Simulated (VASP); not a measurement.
# RbBiO3 (P4mm) in VASP: single point with PBEsol+D3(BJ)

Aim: the single point of RbBiO3 with PBEsol+D3(BJ).

Everything below comes from runs of VASP 6.6.1. Logs are shortened: lines on timing, memory, paths and dates and some standing lists are left out, and cuts for length are marked.

## (1) The cell of the first run

Symmetry: P4mm, No. 99, tetragonal system. The conventional cell has a = 4.260 Å, b = 4.260 Å, c = 4.260 Å, α = 90.00°, β = 90.00°, γ = 90.00°. Rb (site symmetry 4mm) has 12 O at 3.01 Å and 8 Bi at 3.67 to 3.71 Å within 4.0 Å. Bi (site symmetry 4mm) has 6 O at 2.10 to 2.16 Å within 2.8 Å. O (site symmetry 4mm) has 2 Bi at 2.10 to 2.16 Å within 2.8 Å. O (site symmetry 2mm) has 2 Bi at 2.13 Å within 2.8 Å.

## (2) Single point, PBEsol+D3(BJ)

INCAR

```
PREC = Accurate ; ENCUT = 600
EDIFF = 1E-6 ; ISMEAR = 0
SIGMA = 0.01 ; LREAL = False
LASPH = True ; NELM = 120
ALGO = Normal ; ISIF = 2
LWAVE = False ; LCHARG = False
GGA = PS ; IVDW = 12
NBANDS = 29 ; GGA_COMPAT = False
```

KPOINTS

```
regular mesh
0
Gamma
  3 3 3
```

POSCAR

```
RbBiO3
1.0
    4.2598220000      0.0000000000      0.0000000000
    0.0000000000      4.2598220000      0.0000000000
    0.0000000000      0.0000000000      4.2598220000
Rb Bi O
1 1 3
Direct
    0.0000000000      0.0000000000      0.0000000000
    0.5000000000      0.5000000000      0.5070430000
    0.5000000000      0.5000000000      0.0000000000
    0.5000000000      0.0000000000      0.5000000000
    0.0000000000      0.5000000000      0.5000000000
```

Potentials or basis: VASP PAW PBE potentials, release 64 (Rb_sv, Bi_d, O).

Command:

```console
$ cat potpaw_PBE.64/Rb_sv/POTCAR potpaw_PBE.64/Bi_d/POTCAR potpaw_PBE.64/O/POTCAR > POTCAR
$ mpirun -np 1 vasp_std > vasp.out
```

OUTCAR:

```text
PREC = Accurate
   ENCUT = 600
   EDIFF = 1E-6
   ISMEAR = 0
   LREAL = False
   LASPH = True
   NELM = 120
   ISIF = 2
   GGA = PS
   IVDW = 12
 IVDW          = 12

 ion  position               nearest neighbor table
   1  0.000  0.000  0.000-   3 3.01   4 3.01   5 3.01   4 3.01   5 3.01   3 3.01   5 3.01   5 3.01
                             3 3.01   4 3.01   4 3.01   3 3.01   2 3.67   2 3.67   2 3.67   2 3.67
   2  0.500  0.500  0.507-   3 2.10   4 2.13   5 2.13   4 2.13   5 2.13   3 2.16   1 3.67   1 3.67
                             1 3.67   1 3.67   1 3.71   1 3.71   1 3.71   1 3.71
   3  0.500  0.500  0.000-   2 2.10   2 2.16   1 3.01   1 3.01   1 3.01   1 3.01
   4  0.500  0.000  0.500-   2 2.13   2 2.13   1 3.01   1 3.01   1 3.01   1 3.01
   5  0.000  0.500  0.500-   2 2.13   2 2.13   1 3.01   1 3.01   1 3.01   1 3.01

  LATTYP: Found a simple cubic cell.
 ALAT       =     4.2598220000

  Lattice vectors:

 A1 = (   4.2598220000,   0.0000000000,   0.0000000000)
 A2 = (   0.0000000000,   4.2598220000,   0.0000000000)
 A3 = (   0.0000000000,   0.0000000000,   4.2598220000)

Analysis of symmetry for initial positions (statically):
=====================================================================
 Subroutine PRICEL returns:
 Original cell was already a primitive cell.

 Routine SETGRP: Setting up the symmetry group for a
 simple cubic supercell.

 Subroutine GETGRP returns: Found  8 space group operations
 (whereof  8 operations were pure point group operations)
 out of a pool of 48 trial point group operations.

The static configuration has the point symmetry C_4v.

Analysis of symmetry for dynamics (positions and initial velocities):
=====================================================================
 Subroutine PRICEL returns:
 Original cell was already a primitive cell.

 Routine SETGRP: Setting up the symmetry group for a
 simple cubic supercell.

 Subroutine GETGRP returns: Found  8 space group operations
 (whereof  8 operations were pure point group operations)
 out of a pool of 48 trial point group operations.

The dynamic configuration has the point symmetry C_4v.

 Subroutine INISYM returns: Found  8 space group operations
 (whereof  8 operations are pure point group operations),
 and found     1 'primitive' translations

----------------------------------------------------------------------------------------

                                     Primitive cell

  volume of cell :      77.2991

  direct lattice vectors                    reciprocal lattice vectors
[... 78 lines left out ...]
   IBRION =     -1    ionic relax: 0-MD 1-quasi-New 2-CG
   NFREE  =      0    steps in history (QN), initial steepest desc. (CG)
   ISIF   =      2    stress and relaxation
   ISYM   =      2    0-nonsym 1-usesym 2-fastsym
   POTIM  = 0.5000    time-step for ionic-motion
   TEBEG  =    0.0;   TEEND  =   0.0 temperature during run
   PSTRESS=    0.0 pullay stress
   NELECT =      42.0000    total number of electrons
   NUPDOWN=      -1.0000    fix difference up-down
   EMIN   =  10.00;   EMAX   =-10.00  energy-range for DOS
   EFERMI =   0.00;   METHOD = LEGACY
   ISMEAR =     0;   SIGMA  =   0.01  broadening in eV -4-tet -1-fermi 0-gaus
   EFERMI_NEDOS =   21; number of points for ismear=-14 and -15
   IALGO  =     38    algorithm
   IMIX   =      4    mixing-type and parameters
     AMIX     =   0.40;   BMIX     =  1.00
     AMIX_MAG =   1.60;   BMIX_MAG =  1.00
  volume/ion in A,a.u.               =      15.46       104.33
  Fermi-wavevector in a.u.,A,eV,Ry     =   1.335877  2.524442 24.280513  1.784567
  Thomas-Fermi vector in A             =   2.464547
   LORBIT       =      0    0 simple, 1 ext, 2 COOP (PROOUT), +10 PAW based schemes
   GGA     = PS    functional components
   LHFCALC =     F    Hartree Fock is set to
   AEXX    =    0.0000 exact exchange contribution
   IVDW    =    12    specifies the selected vdW correction
   LEPSILON=     F    determine dielectric tensor
   LRPA    =     F    only Hartree local field effects (RPA)
 non-spin polarized calculation
 Gauss-broadening in eV      SIGMA  =   0.01
  energy-cutoff  :      600.00
  volume of cell :       77.30
 maximum number of plane-waves:      2601
 NGX is ok and might be reduce to    36
   NGX = 17   NGY = 17   NGZ = 17

 number of electron      42.0000026 magnetization

 Free energy of the ion-electron system (eV)
  ---------------------------------------------------
  ext. energy  EPLUGINS =         0.00000000
  ---------------------------------------------------
  free energy    TOTEN  =       -26.40582871 eV

  energy without entropy =      -26.40496613  energy(sigma->0) =      -26.40539742

 E-fermi :   2.4703     XC(G=0): -10.5652

 val. band max:        2.4621399245   @ k =   0.3333   0.3333   0.3333
 cond. band min:       3.1732681514   @ k =   0.0000   0.0000   0.3333
 fundamental gap:      0.7111282269
 Fermi energy:         2.4702741229

 k-point     1 :       0.0000    0.0000    0.0000
  band No.  band energies     occupation
      1     -20.9693      2.00000
      2     -19.8792      2.00000
      3     -19.8747      2.00000
      4     -19.2896      2.00000
      5     -19.2896      2.00000
      6     -19.2895      2.00000
[... 181 lines left out ...]
     28      13.5598      0.00000
     29      13.7215      0.00000

------------------------ aborting loop because EDIFF is reached ----------------------------------------

 Edisp (eV)   -1.11446

 E8    (eV) :    -0.7653

  FORCE on cell =-STRESS in cart. coord.  units (eV):
  Direction    XX          YY          ZZ          XY          YZ          ZX
  --------------------------------------------------------------------------------------
  -------------------------------------------------------------------------------------
  Total      -2.17200    -2.17200    -2.07751     0.00000     0.00000     0.00000
  in kB     -45.01895   -45.01895   -43.06051     0.00000     0.00000     0.00000
  external pressure =      -44.37 kB  Pullay stress =        0.00 kB

 VOLUME and BASIS-vectors are now :
 -----------------------------------------------------------------------------
  energy-cutoff  :      600.00
  volume of cell :       77.30
      direct lattice vectors                 reciprocal lattice vectors
     4.259822000  0.000000000  0.000000000     0.234751593  0.000000000  0.000000000
     0.000000000  4.259822000  0.000000000     0.000000000  0.234751593  0.000000000
     0.000000000  0.000000000  4.259822000     0.000000000  0.000000000  0.234751593

 POSITION                                       TOTAL-FORCE (eV/Angst)
 -----------------------------------------------------------------------------------
      0.00000      0.00000      0.00000        -0.000000      0.000000      0.053414
      2.12991      2.12991      2.15991         0.000000     -0.000000     -0.323124
      2.12991      2.12991      0.00000        -0.000000      0.000000      0.307168
      2.12991      0.00000      2.12991        -0.000000      0.000000     -0.018729
      0.00000      2.12991      2.12991        -0.000000      0.000000     -0.018729
 -----------------------------------------------------------------------------------
    total drift:                                0.000000      0.000000      0.000040

  FREE ENERGIE OF THE ION-ELECTRON SYSTEM (eV)
  ---------------------------------------------------
  free  energy   TOTEN  =       -27.5202926382 eV

  energy  without entropy=      -27.5194300579  energy(sigma->0) =      -27.51986135
```

stdout:

```text
POSCAR found type information on POSCAR RbBiO
 POSCAR found :  3 types and       5 ions
 scaLAPACK will be used
 -----------------------------------------------------------------------------
|                                                                             |
|                                                                             |
|     You enforced a specific xc type in the INCAR file but a different       |
|     I HOPE YOU KNOW WHAT YOU ARE DOING!                                     |
|                                                                             |
 -----------------------------------------------------------------------------

 LDA part: xc-table for (Slater+PW92), standard interpolation
 POSCAR, INCAR and KPOINTS ok, starting setup
 FFT: planning ... GRIDC
 FFT: planning ... GRID_SOFT
 FFT: planning ... GRID
 WAVECAR not read
 entering main loop
```

Wall time 22 s (1 thread of Intel Xeon 8481C, shared host); peak memory 0.22 GiB.

What came out:

- Free energy: -27.5203 eV
- Pressure: -4.4 GPa
- Largest force: 0.323 eV/Å
- Band gap on the k mesh: zero (bands 21 and 22 overlap by 0.50 eV)
- Dispersion energy per atom: -0.223 eV

Forces on the atoms (eV/Å):
```
Rb   0.000  0.000  0.053
Bi   0.000  0.000 -0.323
O    0.000  0.000  0.307
O    0.000  0.000 -0.019
O    0.000  0.000 -0.019
```

Stress tensor (GPa, compression positive):
```
-4.50  0.00  0.00
 0.00 -4.50  0.00
 0.00  0.00 -4.31
```

Levels at points of the mesh, in eV from the Fermi level:
```
           k point  band 17  band 18  band 19  band 20  band 21  band 22  band 23  band 24  band 25  band 26
(0.00, 0.00, 0.00)    -0.64    -0.64    -0.64    -0.51    -0.51    -0.51     7.20     7.85     7.85     9.91
```

Caveat: the k points lie up to 0.49 Å⁻¹ apart; three body term missing; the PAW data sets were made with another functional, which shifts forces and pressure a little; spin-orbit coupling is left out, which moves the levels of the heavy elements.

The gap in the log of VASP goes by the Fermi energy; the results here count the filled bands.